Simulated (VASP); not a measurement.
# Mo7Ir8 (a cell with a defect) in VASP: further runs

One crystal, Mo7Ir8 (a cell with a defect), is run at these levels: PBE; tasks: single point.

Program: VASP 6.6.1. These are calculated values, not measurements. Logs are shortened: lines on timing, memory, paths and dates and some standing lists are left out, and cuts for length are marked.

## (1) Starting point

The cell holds a defect, 15 atoms: a = 8.957 Å, b = 5.565 Å, c = 4.857 Å, α = 90.00°, β = 90.00°, γ = 90.00°.

## (2) Single point, PBE

Contents of INCAR:

```
  ALGO = Fast
  EDIFF = 1E-7
  ENCUT = 520
  GGA = PE
  ISIF = 2
  ISMEAR = 0
  LASPH = True
  LCHARG = False
  LREAL = Auto
  LWAVE = False
  NBANDS = 98
  NELM = 100
  PREC = Accurate
  SIGMA = 0.1
```

Contents of KPOINTS:

```
k-points
0
Gamma
  2 3 3
```

Contents of POSCAR:

```
Mo7Ir8
1.0
    8.9565220000      0.0000000000      0.0000000000
    0.0000000000      5.5652180000      0.0000000000
    0.0000000000      0.0000000000      4.8574310000
Ir Mo
8 7
Direct
    0.1254148653      0.2475083636      0.6732546484
    0.3768131201      0.2425547391      0.3220844516
    0.1254145303      0.7495652461      0.6732497075
    0.3768150182      0.7545167143      0.3220883632
    0.6254211177      0.2407251612      0.6705820422
    0.8740439648      0.2425468328      0.3221068915
    0.6254213410      0.7562810657      0.6705668078
    0.8740402804      0.7545244409      0.3221089502
    0.1254304963     -0.0014349842      0.1668182214
    0.3752952318     -0.0014980545      0.8418532348
    0.1254380886      0.4985368048      0.1788922992
    0.3786618288      0.4985150627      0.8320334350
    0.8755280230     -0.0015016483      0.8418859681
    0.6254321711      0.4984969142      0.1953345297
    0.8721683484      0.4985096720      0.8320717268
```

Potentials or basis: VASP PAW PBE potentials, release 64 (Ir, Mo_sv).

Launch:

```console
> cat potpaw_PBE.64/Ir/POTCAR potpaw_PBE.64/Mo_sv/POTCAR > POTCAR
> mpirun -np 1 vasp_std > vasp.out
```

OUTCAR:

```text
EDIFF = 1E-7
   ENCUT = 520
   GGA = PE
   ISIF = 2
   ISMEAR = 0
   LASPH = True
   LREAL = Auto
   NELM = 100
   PREC = Accurate

 ion  position               nearest neighbor table
   1  0.125  0.248  0.673-  10 2.76  13 2.76   9 2.77   3 2.77  12 2.77  15 2.77  11 2.78   3 2.79
                             9 2.82   6 2.82   2 2.82  11 2.83
   2  0.377  0.243  0.322-  10 2.70  14 2.71   4 2.72   9 2.74  11 2.75  12 2.77   5 2.80   1 2.82
                             4 2.85  12 2.86  10 2.87
   3  0.125  0.750  0.673-  10 2.76  13 2.76   9 2.77   1 2.77  12 2.77  15 2.77  11 2.78   1 2.79
                             9 2.82   8 2.82   4 2.82  11 2.83
   4  0.377  0.755  0.322-  10 2.70  14 2.71   2 2.72   9 2.74  11 2.75  12 2.77   7 2.80   3 2.82
                             2 2.85  12 2.86  10 2.87
   5  0.625  0.241  0.671-   7 2.70  14 2.72  13 2.74  10 2.74  15 2.75  12 2.75   2 2.80   6 2.80
                             7 2.87  14 2.92
   6  0.874  0.243  0.322-  13 2.70  14 2.71   8 2.72   9 2.74  11 2.75  15 2.77   5 2.80   1 2.82
                             8 2.85  15 2.86  13 2.87
   7  0.625  0.756  0.671-   5 2.70  14 2.72  13 2.74  10 2.74  15 2.75  12 2.75   4 2.80   8 2.80
                             5 2.87  14 2.93
   8  0.874  0.755  0.322-  13 2.70  14 2.71   6 2.72   9 2.74  11 2.75  15 2.77   7 2.80   3 2.82
                             6 2.85  15 2.86  13 2.87
   9  0.125  0.999  0.167-   2 2.74   6 2.74   4 2.74   8 2.74  10 2.74  13 2.74   1 2.77   3 2.77
                            11 2.78  11 2.78   1 2.82   3 2.82
  10  0.375  0.999  0.842-   4 2.70   2 2.70   9 2.74   5 2.74   7 2.74   3 2.76   1 2.76  12 2.78
                            12 2.78   4 2.87   2 2.87
  11  0.125  0.499  0.179-   2 2.75   4 2.75   6 2.75   8 2.75   3 2.78   1 2.78   9 2.78   9 2.78
                            12 2.83  15 2.83   1 2.83   3 2.83
  12  0.379  0.499  0.832-   7 2.75   5 2.75   1 2.77   3 2.77   2 2.77   4 2.77  10 2.78  10 2.78
                            11 2.83  14 2.83   2 2.86   4 2.86
  13  0.876  0.998  0.842-   8 2.70   6 2.70   9 2.74   7 2.74   5 2.74   3 2.76   1 2.76  15 2.78
                            15 2.78   8 2.87   6 2.87
  14  0.625  0.498  0.195-   6 2.71   2 2.71   8 2.71   4 2.71   7 2.72   5 2.72  15 2.83  12 2.83
                             5 2.92   7 2.93
  15  0.872  0.499  0.832-   7 2.75   5 2.75   1 2.77   3 2.77   6 2.77   8 2.77  13 2.78  13 2.78
                            11 2.83  14 2.83   6 2.86   8 2.86

  LATTYP: Found a simple orthorhombic cell.
 ALAT       =     4.8574310000
 B/A-ratio  =     1.1457122088
 C/A-ratio  =     1.8438804380

  Lattice vectors:

 A1 = (   0.0000000000,   0.0000000000,  -4.8574310000)
 A2 = (   0.0000000000,   5.5652180000,   0.0000000000)
 A3 = (   8.9565220000,   0.0000000000,   0.0000000000)

Analysis of symmetry for initial positions (statically):
[... 161 lines left out ...]
   GGA     = PE    functional components
   LHFCALC =     F    Hartree Fock is set to
   AEXX    =    0.0000 exact exchange contribution
   IVDW    =     0    specifies the selected vdW correction
   LEPSILON=     F    determine dielectric tensor
   LRPA    =     F    only Hartree local field effects (RPA)
 non-spin polarized calculation
 RMM-DIIS sequential band-by-band and
 Gauss-broadening in eV      SIGMA  =   0.10
  energy-cutoff  :      520.00
  volume of cell :      242.12
 maximum number of plane-waves:      6536
 NGX is ok and might be reduce to    70
   NGX = 33   NGY = 21   NGZ = 19

 number of electron     170.0000011 magnetization

 Free energy of the ion-electron system (eV)
  ---------------------------------------------------
  ext. energy  EPLUGINS =         0.00000000
  ---------------------------------------------------
  free energy    TOTEN  =      -149.68884320 eV

  energy without entropy =     -149.61639456  energy(sigma->0) =     -149.65261888

 E-fermi :   9.7875     XC(G=0): -13.1206

 val. band max:        9.7613888975   @ k =   0.0000   0.0000   0.0000
 cond. band min:       9.7959074201   @ k =   0.0000   0.3333   0.0000
 fundamental gap:      0.0345185226
 Fermi energy:         9.7874519957

 k-point     1 :       0.0000    0.0000    0.0000
  band No.  band energies     occupation
      1     -51.3871      2.00000
      2     -51.2579      2.00000
      3     -51.2484      2.00000
      4     -51.1757      2.00000
      5     -51.1167      2.00000
      6     -51.1124      2.00000
[... 989 lines left out ...]
     96      11.2817      0.00000
     97      11.3752      0.00000
 [bands above 97 left out]

------------------------ aborting loop because EDIFF is reached ----------------------------------------

  FORCE on cell =-STRESS in cart. coord.  units (eV):
  Direction    XX          YY          ZZ          XY          YZ          ZX
  --------------------------------------------------------------------------------------
  -------------------------------------------------------------------------------------
  Total      -16.0507575    -12.0858539    -11.5986412     -0.0004881      0.0020971      0.0024597
  in kB     -106.2130541    -79.9760043    -76.7519605     -0.0032296      0.0138771      0.0162763
  external PRESSURE =     -87.6470063 kB  Pullay stress =       0.0000000 kB

 VOLUME and BASIS-vectors are now :
 -----------------------------------------------------------------------------
  energy-cutoff  :      520.00
  volume of cell :      242.12
      direct lattice vectors                 reciprocal lattice vectors
     8.956522000  0.000000000  0.000000000     0.111650482  0.000000000  0.000000000
     0.000000000  5.565218000  0.000000000     0.000000000  0.179687480  0.000000000
     0.000000000  0.000000000  4.857431000     0.000000000  0.000000000  0.205870140

 POSITION                                       TOTAL-FORCE (eV/Angst)
 -----------------------------------------------------------------------------------
      1.12328      1.37744      3.27029         0.001572     -0.000593      0.013690
      3.37494      1.34987      1.56450         0.009772      0.003269     -0.004207
      1.12328      4.17149      3.27026         0.001122      0.000709      0.014000
      3.37495      4.19905      1.56452         0.008951     -0.004593     -0.005094
      5.60160      1.33969      3.25731        -0.000176     -0.001135      0.012820
      7.82839      1.34983      1.56461        -0.010904      0.003920     -0.005408
      5.60160      4.20887      3.25723        -0.000286      0.001351      0.013321
      7.82836      4.19909      1.56462        -0.010288     -0.003971     -0.005540
      1.12342      5.55723      0.81031        -0.000470     -0.001507      0.005705
      3.36134      5.55688      4.08924         0.006706      0.000913     -0.003781
      1.12349      2.77447      0.86896        -0.001330      0.000548     -0.006432
      3.39149      2.77435      4.04155         0.002613     -0.000020     -0.012577
      7.84169      5.55686      4.08940        -0.004706      0.000916     -0.004031
      5.60170      2.77424      0.94882        -0.000330      0.000100      0.001737
      7.81160      2.77431      4.04173        -0.002247      0.000093     -0.014203
 -----------------------------------------------------------------------------------
    total drift:                               -0.002924      0.000513     -0.002384

  FREE ENERGIE OF THE ION-ELECTRON SYSTEM (eV)
  ---------------------------------------------------
  free  energy   TOTEN  =      -149.6888432024 eV

  energy  without entropy=     -149.6163945616  energy(sigma->0) =     -149.65261888
```

OSZICAR:

```text
N       E                     dE             d eps       ncg     rms          rms(c)
DAV:   1     0.239445015686E+04    0.23945E+04   -0.90314E+04  2032   0.178E+03
DAV:   2     0.200315702787E+02   -0.23744E+04   -0.23238E+04  1960   0.595E+02
DAV:   3    -0.147466049333E+03   -0.16750E+03   -0.15856E+03  2714   0.154E+02
[... 20 lines left out ...]
RMM:  24    -0.149688842405E+03   -0.75061E-06   -0.67134E-06  1760   0.260E-03    0.754E-04
RMM:  25    -0.149688842786E+03   -0.38122E-06   -0.38000E-06  1621   0.159E-03    0.405E-04
RMM:  26    -0.149688842994E+03   -0.20778E-06   -0.19775E-06  1588   0.114E-03    0.326E-04
RMM:  27    -0.149688843128E+03   -0.13358E-06   -0.12134E-06  1418   0.874E-04    0.211E-04
RMM:  28    -0.149688843202E+03   -0.74837E-07   -0.61982E-07  1176   0.678E-04
   1 F= -.14968884E+03 E0= -.14965262E+03  d E =-.724486E-01
```

Run time: 7.7 min. Hardware: 1 thread of Intel Xeon 6975P-C (Granite Rapids), shared host; peak memory 0.4 GiB.

Results:

| Item | Value |
| --- | --- |
| Free energy | -149.6888 eV |
| Pressure | -8.8 GPa |
| Largest force | 0.014 eV/Å |
| Band gap on the k mesh | none (metal or under the smearing width) |

Forces on the atoms (eV/Å):
```
Ir   0.002 -0.001  0.014
Ir   0.010  0.003 -0.004
Ir   0.001  0.001  0.014
Ir   0.009 -0.005 -0.005
Ir   0.000 -0.001  0.013
Ir  -0.011  0.004 -0.005
Ir   0.000  0.001  0.013
Ir  -0.010 -0.004 -0.006
Mo   0.000 -0.002  0.006
Mo   0.007  0.001 -0.004
Mo  -0.001  0.001 -0.006
Mo   0.003  0.000 -0.013
Mo  -0.005  0.001 -0.004
Mo   0.000  0.000  0.002
Mo  -0.002  0.000 -0.014
```

Levels at points of the mesh, in eV from the Fermi level:
| k point | band 81 | band 82 | band 83 | band 84 | band 85 | band 86 | band 87 | band 88 | band 89 | band 90 |
| --- | --- | --- | --- | --- | --- | --- | --- | --- | --- | --- |
| (0.00, 0.00, 0.00) | -0.66 | -0.36 | -0.26 | -0.19 | -0.05 | -0.03 | 0.63 | 0.77 | 0.91 | 0.96 |
| (0.50, 0.00, 0.00) | -0.51 | -0.33 | -0.33 | -0.25 | -0.23 | 0.25 | 0.55 | 0.65 | 0.83 | 0.99 |

Caveat: the k mesh is coarse (spacing up to 0.43 Å⁻¹), so the values aren't converged. The run has no spin-orbit coupling, so splittings on Ir are missing.

## (3) Single point, PBE

Contents of INCAR:

```
ALGO = Fast
EDIFF = 1E-6
ENCUT = 520
GGA = PE
ISIF = 2
ISMEAR = 0
LASPH = True
LCHARG = True
LELF = True
LREAL = Auto
LVHAR = True
LWAVE = False
NBANDS = 98
NELM = 100
PREC = Accurate
SIGMA = 0.1
```

KPOINTS is that of step 2.

Contents of POSCAR:

```
Mo7Ir8
1.0
    8.9565220000      0.0000000000      0.0000000000
    0.0000000000      5.5652180000      0.0000000000
    0.0000000000      0.0000000000      4.8574310000
Ir Mo
8 7
Direct
    0.1254225692      0.2437890124      0.6724962228
    0.3851194694      0.2472905823      0.3188168808
    0.1254235740      0.7471971448      0.6789640450
    0.3708154795      0.7506437304      0.3256394172
    0.6254217876      0.2574662843      0.7240568111
    0.8657261156      0.2472914808      0.3188191453
    0.6254205595      0.7714788531      0.6534964676
    0.8800304404      0.7506453476      0.3256449757
    0.1254226808     -0.0020922810      0.1768537731
    0.3762546444     -0.0046210229      0.8425809857
    0.1254220109      0.4917584540      0.1811288724
    0.3709025669      0.4931607351      0.8322588628
    0.8745897124     -0.0046197651      0.8425797505
    0.6254256954      0.6186753151      0.1378817321
    0.8799423482      0.4931605554      0.8322570099
```

Potentials or basis: VASP PAW PBE potentials, release 64 (Ir, Mo_sv).

Launch:

```console
> cat potpaw_PBE.64/Ir/POTCAR potpaw_PBE.64/Mo_sv/POTCAR > POTCAR
> mpirun -np 1 vasp_std > vasp.out
```

OUTCAR:

```text
EDIFF = 1E-6
   ENCUT = 520
   GGA = PE
   ISIF = 2
   ISMEAR = 0
   LASPH = True
   LREAL = Auto
   NELM = 100
   PREC = Accurate

 ion  position               nearest neighbor table
   1  0.125  0.244  0.672-  15 2.71  12 2.71  11 2.76   3 2.76  10 2.76  13 2.76   9 2.77   3 2.80
                             9 2.81  11 2.83   6 2.89   2 2.89
   2  0.385  0.247  0.319-  10 2.71  12 2.73   4 2.77  11 2.78   9 2.79   4 2.80  12 2.85   1 2.89
                            10 2.91   5 2.92  14 3.11
   3  0.125  0.747  0.679-  12 2.72  15 2.72  10 2.75  13 2.75   1 2.76   8 2.79   4 2.79   9 2.79
                             1 2.80  11 2.81   9 2.81  11 2.82
   4  0.371  0.751  0.326-  14 2.56   9 2.69  10 2.71  11 2.72   2 2.77   7 2.78   3 2.79  12 2.79
                             2 2.80  12 2.85  10 2.86
   5  0.625  0.257  0.724-  12 2.68  15 2.68   7 2.73  10 2.73  13 2.73  14 2.84   7 2.88   2 2.92
                             6 2.92
   6  0.866  0.247  0.319-  13 2.71  15 2.73   8 2.77  11 2.78   9 2.79   8 2.80  15 2.85   1 2.89
                            13 2.91   5 2.92  14 3.11
[... 1230 lines left out ...]
  FORCE on cell =-STRESS in cart. coord.  units (eV):
  Direction    XX          YY          ZZ          XY          YZ          ZX
  --------------------------------------------------------------------------------------
  -------------------------------------------------------------------------------------
  Total      -13.0112364    -10.1016550     -8.8759363      0.0000000      0.9143332      0.0000000
  in kB      -86.0995597    -66.8459186    -58.7349414      0.0000000      6.0504388      0.0000000
  external PRESSURE =     -70.5601399 kB  Pullay stress =       0.0000000 kB

 VOLUME and BASIS-vectors are now :
 -----------------------------------------------------------------------------
  energy-cutoff  :      520.00
  volume of cell :      242.12
      direct lattice vectors                 reciprocal lattice vectors
     8.956522000  0.000000000  0.000000000     0.111650482  0.000000000  0.000000000
     0.000000000  5.565218000  0.000000000     0.000000000  0.179687480  0.000000000
     0.000000000  0.000000000  4.857431000     0.000000000  0.000000000  0.205870140

 POSITION                                       TOTAL-FORCE (eV/Angst)
 -----------------------------------------------------------------------------------
      1.12335      1.35674      3.26660         0.000000      0.053679     -0.018463
      3.44933      1.37623      1.54863        -0.027561      0.100930     -0.011640
      1.12336      4.15831      3.29802         0.000000      0.100548     -0.048094
      3.32122      4.17750      1.58177         0.160381      0.141084     -0.021357
      5.60160      1.43286      3.51706         0.000000      0.231850     -0.548551
      7.75390      1.37623      1.54864         0.027561      0.100930     -0.011640
      5.60159      4.29345      3.17431         0.000000      0.445254      0.455966
      7.88201      4.17751      1.58180        -0.160381      0.141084     -0.021357
      1.12335      5.55357      0.85905         0.000000      0.074705     -0.056995
      3.36993      5.53950      4.09278         0.097647      0.068179      0.055267
      1.12334      2.73674      0.87982         0.000000      0.055314     -0.002784
      3.32200      2.74455      4.04264        -0.028567      0.043026     -0.055860
      7.83328      5.53951      4.09277        -0.097647      0.068179      0.055267
      5.60164      3.44306      0.66975         0.000000     -1.667786      0.286099
      7.88122      2.74455      4.04263         0.028567      0.043026     -0.055860
 -----------------------------------------------------------------------------------
    total drift:                               -0.068426      0.000077     -0.001505

  FREE ENERGIE OF THE ION-ELECTRON SYSTEM (eV)
  ---------------------------------------------------
  free  energy   TOTEN  =      -148.8372015994 eV

  energy  without entropy=     -148.7697247556  energy(sigma->0) =     -148.80346318
```

OSZICAR:

```text
N       E                     dE             d eps       ncg     rms          rms(c)
DAV:   1     0.239363437594E+04    0.23936E+04   -0.90379E+04  2040   0.178E+03
DAV:   2     0.198723867696E+02   -0.23738E+04   -0.23231E+04  1960   0.595E+02
DAV:   3    -0.147005594616E+03   -0.16688E+03   -0.15788E+03  2690   0.154E+02
[... 17 lines left out ...]
RMM:  21    -0.148837193567E+03   -0.85303E-05   -0.84775E-05  1860   0.807E-03    0.330E-03
RMM:  22    -0.148837197203E+03   -0.36357E-05   -0.37832E-05  1689   0.628E-03    0.225E-03
RMM:  23    -0.148837199694E+03   -0.24911E-05   -0.25494E-05  1614   0.431E-03    0.184E-03
RMM:  24    -0.148837200768E+03   -0.10744E-05   -0.11581E-05  1480   0.342E-03    0.981E-04
RMM:  25    -0.148837201599E+03   -0.83118E-06   -0.81007E-06  1367   0.260E-03
   1 F= -.14883720E+03 E0= -.14880346E+03  d E =-.674768E-01
```

Run time: 11 min. Hardware: 1 thread of Intel Xeon 6975P-C (Granite Rapids), shared host; peak memory 0.41 GiB.

Results:

```yaml
Free_energy: -148.8372 eV
Pressure: -7.1 GPa
Largest_force: 1.692 eV/Å
Band_gap_on_the_k_mesh: none (metal or under the smearing width)
```

Forces on the atoms (eV/Å):
```
Ir   0.000  0.054 -0.018
Ir  -0.028  0.101 -0.012
Ir   0.000  0.101 -0.048
Ir   0.160  0.141 -0.021
Ir   0.000  0.232 -0.549
Ir   0.028  0.101 -0.012
Ir   0.000  0.445  0.456
Ir  -0.160  0.141 -0.021
Mo   0.000  0.075 -0.057
Mo   0.098  0.068  0.055
Mo   0.000  0.055 -0.003
Mo  -0.029  0.043 -0.056
Mo  -0.098  0.068  0.055
Mo   0.000 -1.668  0.286
Mo   0.029  0.043 -0.056
```

Levels at points of the mesh, in eV from the Fermi level:
| k point | band 83 | band 84 | band 85 | band 86 | band 87 | band 88 |
| --- | --- | --- | --- | --- | --- | --- |
| (0.00, 0.00, 0.00) | -0.47 | -0.32 | 0.03 | 0.07 | 0.47 | 0.52 |
| (0.50, 0.00, 0.00) | -0.33 | -0.26 | -0.10 | -0.06 | 0.33 | 0.47 |

Caveat: the k mesh is coarse (spacing up to 0.43 Å⁻¹), so the values aren't converged. Spin-orbit coupling is left out, which matters for the levels of Ir.

[end of part 1 of 2]
